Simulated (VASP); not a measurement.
# BaFeO3 (Pm-3m) in VASP: single point with PBEsol+U

Aim: the single point of BaFeO3 with PBEsol+U.

Everything below comes from runs of VASP 6.6.1. Logs are shortened: lines on timing, memory, paths and dates and some standing lists are left out, and cuts for length are marked.

## (1) The crystal as given

The structure is cubic, space group Pm-3m (No. 221). Conventional cell: a = 4.020 Å, b = 4.020 Å, c = 4.020 Å, α = 90.00°, β = 90.00°, γ = 90.00°. Around Ba (site symmetry m-3m) lie 12 O at 2.84 Å. Fe (site symmetry m-3m) has 6 O at 2.01 Å as nearest neighbours. Around O (site symmetry 4/mmm) lie 2 Fe at 2.01 Å.

## (2) Single point, PBEsol+U, collinear spin, typed start

Input file INCAR:

```
ALGO = Normal
EDIFF = 1E-7
ENCUT = 520
GGA = PS
ISIF = 2
ISMEAR = 0
ISPIN = 2
LASPH = T
LCHARG = F
LDAU = T
LDAUJ = 0 0 0
LDAUL = -1 2 -1
LDAUPRINT = 1
LDAUTYPE = 2
LDAUU = 0 5 0
LMAXMIX = 4
LORBIT = 11
LREAL = F
LWAVE = F
MAGMOM = 0 4 0 0 0
NBANDS = 30
NELM = 150
PREC = Accurate
SIGMA = 0.05
```

Input file KPOINTS:

```
k-points
0
Gamma
  5 5 5
```

Input file POSCAR:

```
BaFeO3
1.0
    4.0199998300      0.0000000000      0.0000000000
    0.0000000000      4.0199998300      0.0000000000
    0.0000000000      0.0000000000      4.0199998300
Ba Fe O
1 1 3
Direct
    0.0000000000      0.0000000000      0.0000000000
    0.5000000000      0.5000000000      0.5000000000
    0.5000000000      0.5000000000      0.0000000000
    0.0000000000      0.5000000000      0.5000000000
    0.5000000000      0.0000000000      0.5000000000
```

Potentials or basis: VASP PAW PBE potentials, release 64 (Ba_sv, Fe, O).

Run with:

```bash
$ cat potpaw_PBE.64/Ba_sv/POTCAR potpaw_PBE.64/Fe/POTCAR potpaw_PBE.64/O/POTCAR > POTCAR
$ mpirun -np 1 vasp_std > vasp.out
```

OUTCAR:

```text
EDIFF = 1E-7
   ENCUT = 520
   GGA = PS
   ISIF = 2
   ISMEAR = 0
   ISPIN = 2
   LASPH = T
   LORBIT = 11
   LREAL = F
   NELM = 150
   PREC = Accurate

 ion  position               nearest neighbor table
   1  0.000  0.000  0.000-   3 2.84   4 2.84   5 2.84   4 2.84   5 2.84   3 2.84   4 2.84   4 2.84
                             3 2.84   5 2.84   5 2.84   3 2.84   2 3.48   2 3.48   2 3.48   2 3.48
   2  0.500  0.500  0.500-   3 2.01   4 2.01   5 2.01   3 2.01   5 2.01   4 2.01   1 3.48   1 3.48
                             1 3.48   1 3.48   1 3.48   1 3.48   1 3.48   1 3.48
   3  0.500  0.500  0.000-   2 2.01   2 2.01   1 2.84   1 2.84   1 2.84   1 2.84
   4  0.000  0.500  0.500-   2 2.01   2 2.01   1 2.84   1 2.84   1 2.84   1 2.84
   5  0.500  0.000  0.500-   2 2.01   2 2.01   1 2.84   1 2.84   1 2.84   1 2.84

  LATTYP: Found a simple cubic cell.
 ALAT       =     4.0199998300

  Lattice vectors:

 A1 = (   4.0199998300,   0.0000000000,   0.0000000000)
 A2 = (   0.0000000000,   4.0199998300,   0.0000000000)
 A3 = (   0.0000000000,   0.0000000000,   4.0199998300)

Analysis of symmetry for initial positions (statically):
=====================================================================
 Subroutine PRICEL returns:
 Original cell was already a primitive cell.

 Routine SETGRP: Setting up the symmetry group for a
 simple cubic supercell.

 Subroutine GETGRP returns: Found 48 space group operations
 (whereof 48 operations were pure point group operations)
 out of a pool of 48 trial point group operations.

The static configuration has the point symmetry O_h .

Analysis of symmetry for dynamics (positions and initial velocities):
=====================================================================
 Subroutine PRICEL returns:
 Original cell was already a primitive cell.

 Routine SETGRP: Setting up the symmetry group for a
 simple cubic supercell.

 Subroutine GETGRP returns: Found 48 space group operations
 (whereof 48 operations were pure point group operations)
 out of a pool of 48 trial point group operations.

The dynamic configuration has the point symmetry O_h .

Analysis of structural, dynamic, and magnetic symmetry:
=====================================================================
 Subroutine PRICEL returns:
 Original cell was already a primitive cell.
[... 172 lines left out ...]
  o =  0.9862  v =  0.0000  0.9620  0.0000 -0.2731 -0.0000  0.0000  0.0000  0.0000  0.0000  0.0000      0.0000  0.0000  0.0000  0.0000  0.0000  0.0000  0.0000  0.0000  0.0000  0.0000
  o =  0.9862  v =  0.0000  0.2731  0.0000  0.9620  0.0000  0.0000  0.0000  0.0000  0.0000  0.0000      0.0000  0.0000  0.0000  0.0000  0.0000  0.0000  0.0000  0.0000  0.0000  0.0000

 number of electron      35.9999990 magnetization       4.7803892

 Free energy of the ion-electron system (eV)
  ---------------------------------------------------
  ext. energy  EPLUGINS =         0.00000000
  ---------------------------------------------------
  free energy    TOTEN  =       -33.42860223 eV

  energy without entropy =      -33.42317484  energy(sigma->0) =      -33.42588854

 E-fermi :   2.3776     XC(G=0): -11.3264

 val. band max:        2.3601363168   @ k =   0.4000   0.4000   0.4000
 cond. band min:       2.3792729157   @ k =   0.0000   0.0000   0.0000
 fundamental gap:      0.0191365990
 Fermi energy:         2.3775747892

 spin component 1

 k-point     1 :       0.0000    0.0000    0.0000
  band No.  band energies     occupation
      1     -22.2417      1.00000
      2     -14.8953      1.00000
      3     -14.0646      1.00000
      4     -14.0646      1.00000
      5      -7.4454      1.00000
      6      -7.4454      1.00000
[... 319 lines left out ...]
     29      15.9658      0.00000
     30      17.0561      0.00000
 Fermi energy:         2.3775747892

 spin component 2

 k-point     1 :       0.0000    0.0000    0.0000
  band No.  band energies     occupation
      1     -22.2329      1.00000
      2     -14.5202      1.00000
      3     -13.4005      1.00000
      4     -13.4005      1.00000
      5      -7.4214      1.00000
      6      -7.4214      1.00000
[... 319 lines left out ...]
     29      16.5510      0.00000
     30      17.6567      0.00000

------------------------ aborting loop because EDIFF is reached ----------------------------------------

  FORCE on cell =-STRESS in cart. coord.  units (eV):
  Direction    XX          YY          ZZ          XY          YZ          ZX
  --------------------------------------------------------------------------------------
  -------------------------------------------------------------------------------------
  Total       -1.9221141     -1.9221141     -1.9221141     -0.0000000      0.0000000     -0.0000000
  in kB      -47.4036350    -47.4036350    -47.4036350     -0.0000000      0.0000000     -0.0000000
  external PRESSURE =     -47.4036350 kB  Pullay stress =       0.0000000 kB

 VOLUME and BASIS-vectors are now :
 -----------------------------------------------------------------------------
  energy-cutoff  :      520.00
  volume of cell :       64.96
      direct lattice vectors                 reciprocal lattice vectors
     4.019999830  0.000000000  0.000000000     0.248756229  0.000000000  0.000000000
     0.000000000  4.019999830  0.000000000     0.000000000  0.248756229  0.000000000
     0.000000000  0.000000000  4.019999830     0.000000000  0.000000000  0.248756229

 POSITION                                       TOTAL-FORCE (eV/Angst)
 -----------------------------------------------------------------------------------
      0.00000      0.00000      0.00000         0.000000      0.000000      0.000000
      2.01000      2.01000      2.01000         0.000000      0.000000      0.000000
      2.01000      2.01000      0.00000         0.000000      0.000000      0.000000
      0.00000      2.01000      2.01000         0.000000      0.000000      0.000000
      2.01000      0.00000      2.01000         0.000000      0.000000      0.000000
 -----------------------------------------------------------------------------------
    total drift:                                0.000000      0.000000     -0.000000

  FREE ENERGIE OF THE ION-ELECTRON SYSTEM (eV)
  ---------------------------------------------------
  free  energy   TOTEN  =       -33.4286022310 eV

  energy  without entropy=      -33.4231748394  energy(sigma->0) =      -33.42588854

 total charge

# of ion       s       p       d       tot
------------------------------------------
    1        2.002   5.632   0.317   7.951
    2        0.389   0.574   5.791   6.755
    3        1.563   3.372   0.000   4.935
    4        1.563   3.372   0.000   4.935
    5        1.563   3.372   0.000   4.935
--------------------------------------------------
tot          7.080  16.322   6.108  29.510

 magnetization (x)

# of ion       s       p       d       tot
------------------------------------------
    1       -0.000   0.003  -0.001   0.001
    2        0.029   0.033   4.008   4.070
    3        0.011   0.184   0.000   0.195
    4        0.011   0.184   0.000   0.195
    5        0.011   0.184   0.000   0.195
--------------------------------------------------
tot          0.061   0.588   4.007   4.656
```

OSZICAR:

```text
N       E                     dE             d eps       ncg     rms          rms(c)
DAV:   1     0.299643933610E+03    0.29964E+03   -0.17534E+04  1200   0.127E+03
DAV:   2    -0.151447887729E+02   -0.31479E+03   -0.28808E+03  1308   0.316E+02
DAV:   3    -0.444221756699E+02   -0.29277E+02   -0.28610E+02  1416   0.109E+02
[... 26 lines left out ...]
DAV:  30    -0.334286011740E+02   -0.17056E-06   -0.14458E-05  1510   0.240E-02    0.443E-02
DAV:  31    -0.334285993829E+02    0.17911E-05   -0.19262E-05  1632   0.417E-02    0.423E-02
DAV:  32    -0.334286015557E+02   -0.21728E-05   -0.21216E-06  1584   0.137E-02    0.240E-02
DAV:  33    -0.334286021502E+02   -0.59451E-06   -0.13366E-06  1678   0.137E-02    0.353E-03
DAV:  34    -0.334286022310E+02   -0.80820E-07   -0.10763E-07   908   0.323E-03
   1 F= -.33428602E+02 E0= -.33425889E+02  d E =-.542739E-02  mag=     4.7802
```

It took 1.8 min on 1 thread of AMD EPYC 7R43 (Zen 3), shared host; peak memory 0.16 GiB.

What came out:

```yaml
Free_energy: -33.4286 eV
Pressure: -4.7 GPa
Band_gap_on_the_k_mesh: none (metal or under the smearing width)
Net_moment: 4.78 μB per cell
Site_moments: Ba +0.00; Fe +4.07; O +0.20 μB
Valence_electrons_inside_the_program's_atomic_spheres: Ba 7.95; Fe 6.75; O 4.93
```

Levels at points of the mesh, in eV from the Fermi level:
Spin up:
| k point | band 18 | band 19 | band 20 | band 21 | band 22 | band 23 | band 24 | band 25 |
| --- | --- | --- | --- | --- | --- | --- | --- | --- |
| (0.00, 0.00, 0.00) | -1.25 | -0.38 | -0.38 | -0.38 | 5.09 | 5.09 | 6.18 | 7.91 |
Spin down:
| k point | band 13 | band 14 | band 15 | band 16 | band 17 | band 18 | band 19 | band 20 |
| --- | --- | --- | --- | --- | --- | --- | --- | --- |
| (0.00, 0.00, 0.00) | -0.80 | 0.00 | 0.00 | 0.00 | 1.48 | 1.48 | 1.48 | 1.76 |

Eigenvalues of the final occupation matrices:
```
    site  spin  trace               eigenvalues
site 2 d     1   4.92  0.98 0.98 0.99 0.99 0.99
site 2 d     2   0.90  0.12 0.12 0.12 0.27 0.27
```

Caveat: the PAW data sets were made with another functional, which shifts forces and pressure a little; a cell with one magnetic atom can't hold antiferromagnetic order, which such compounds often take. The state reached can hang on the start; a lower one may exist.
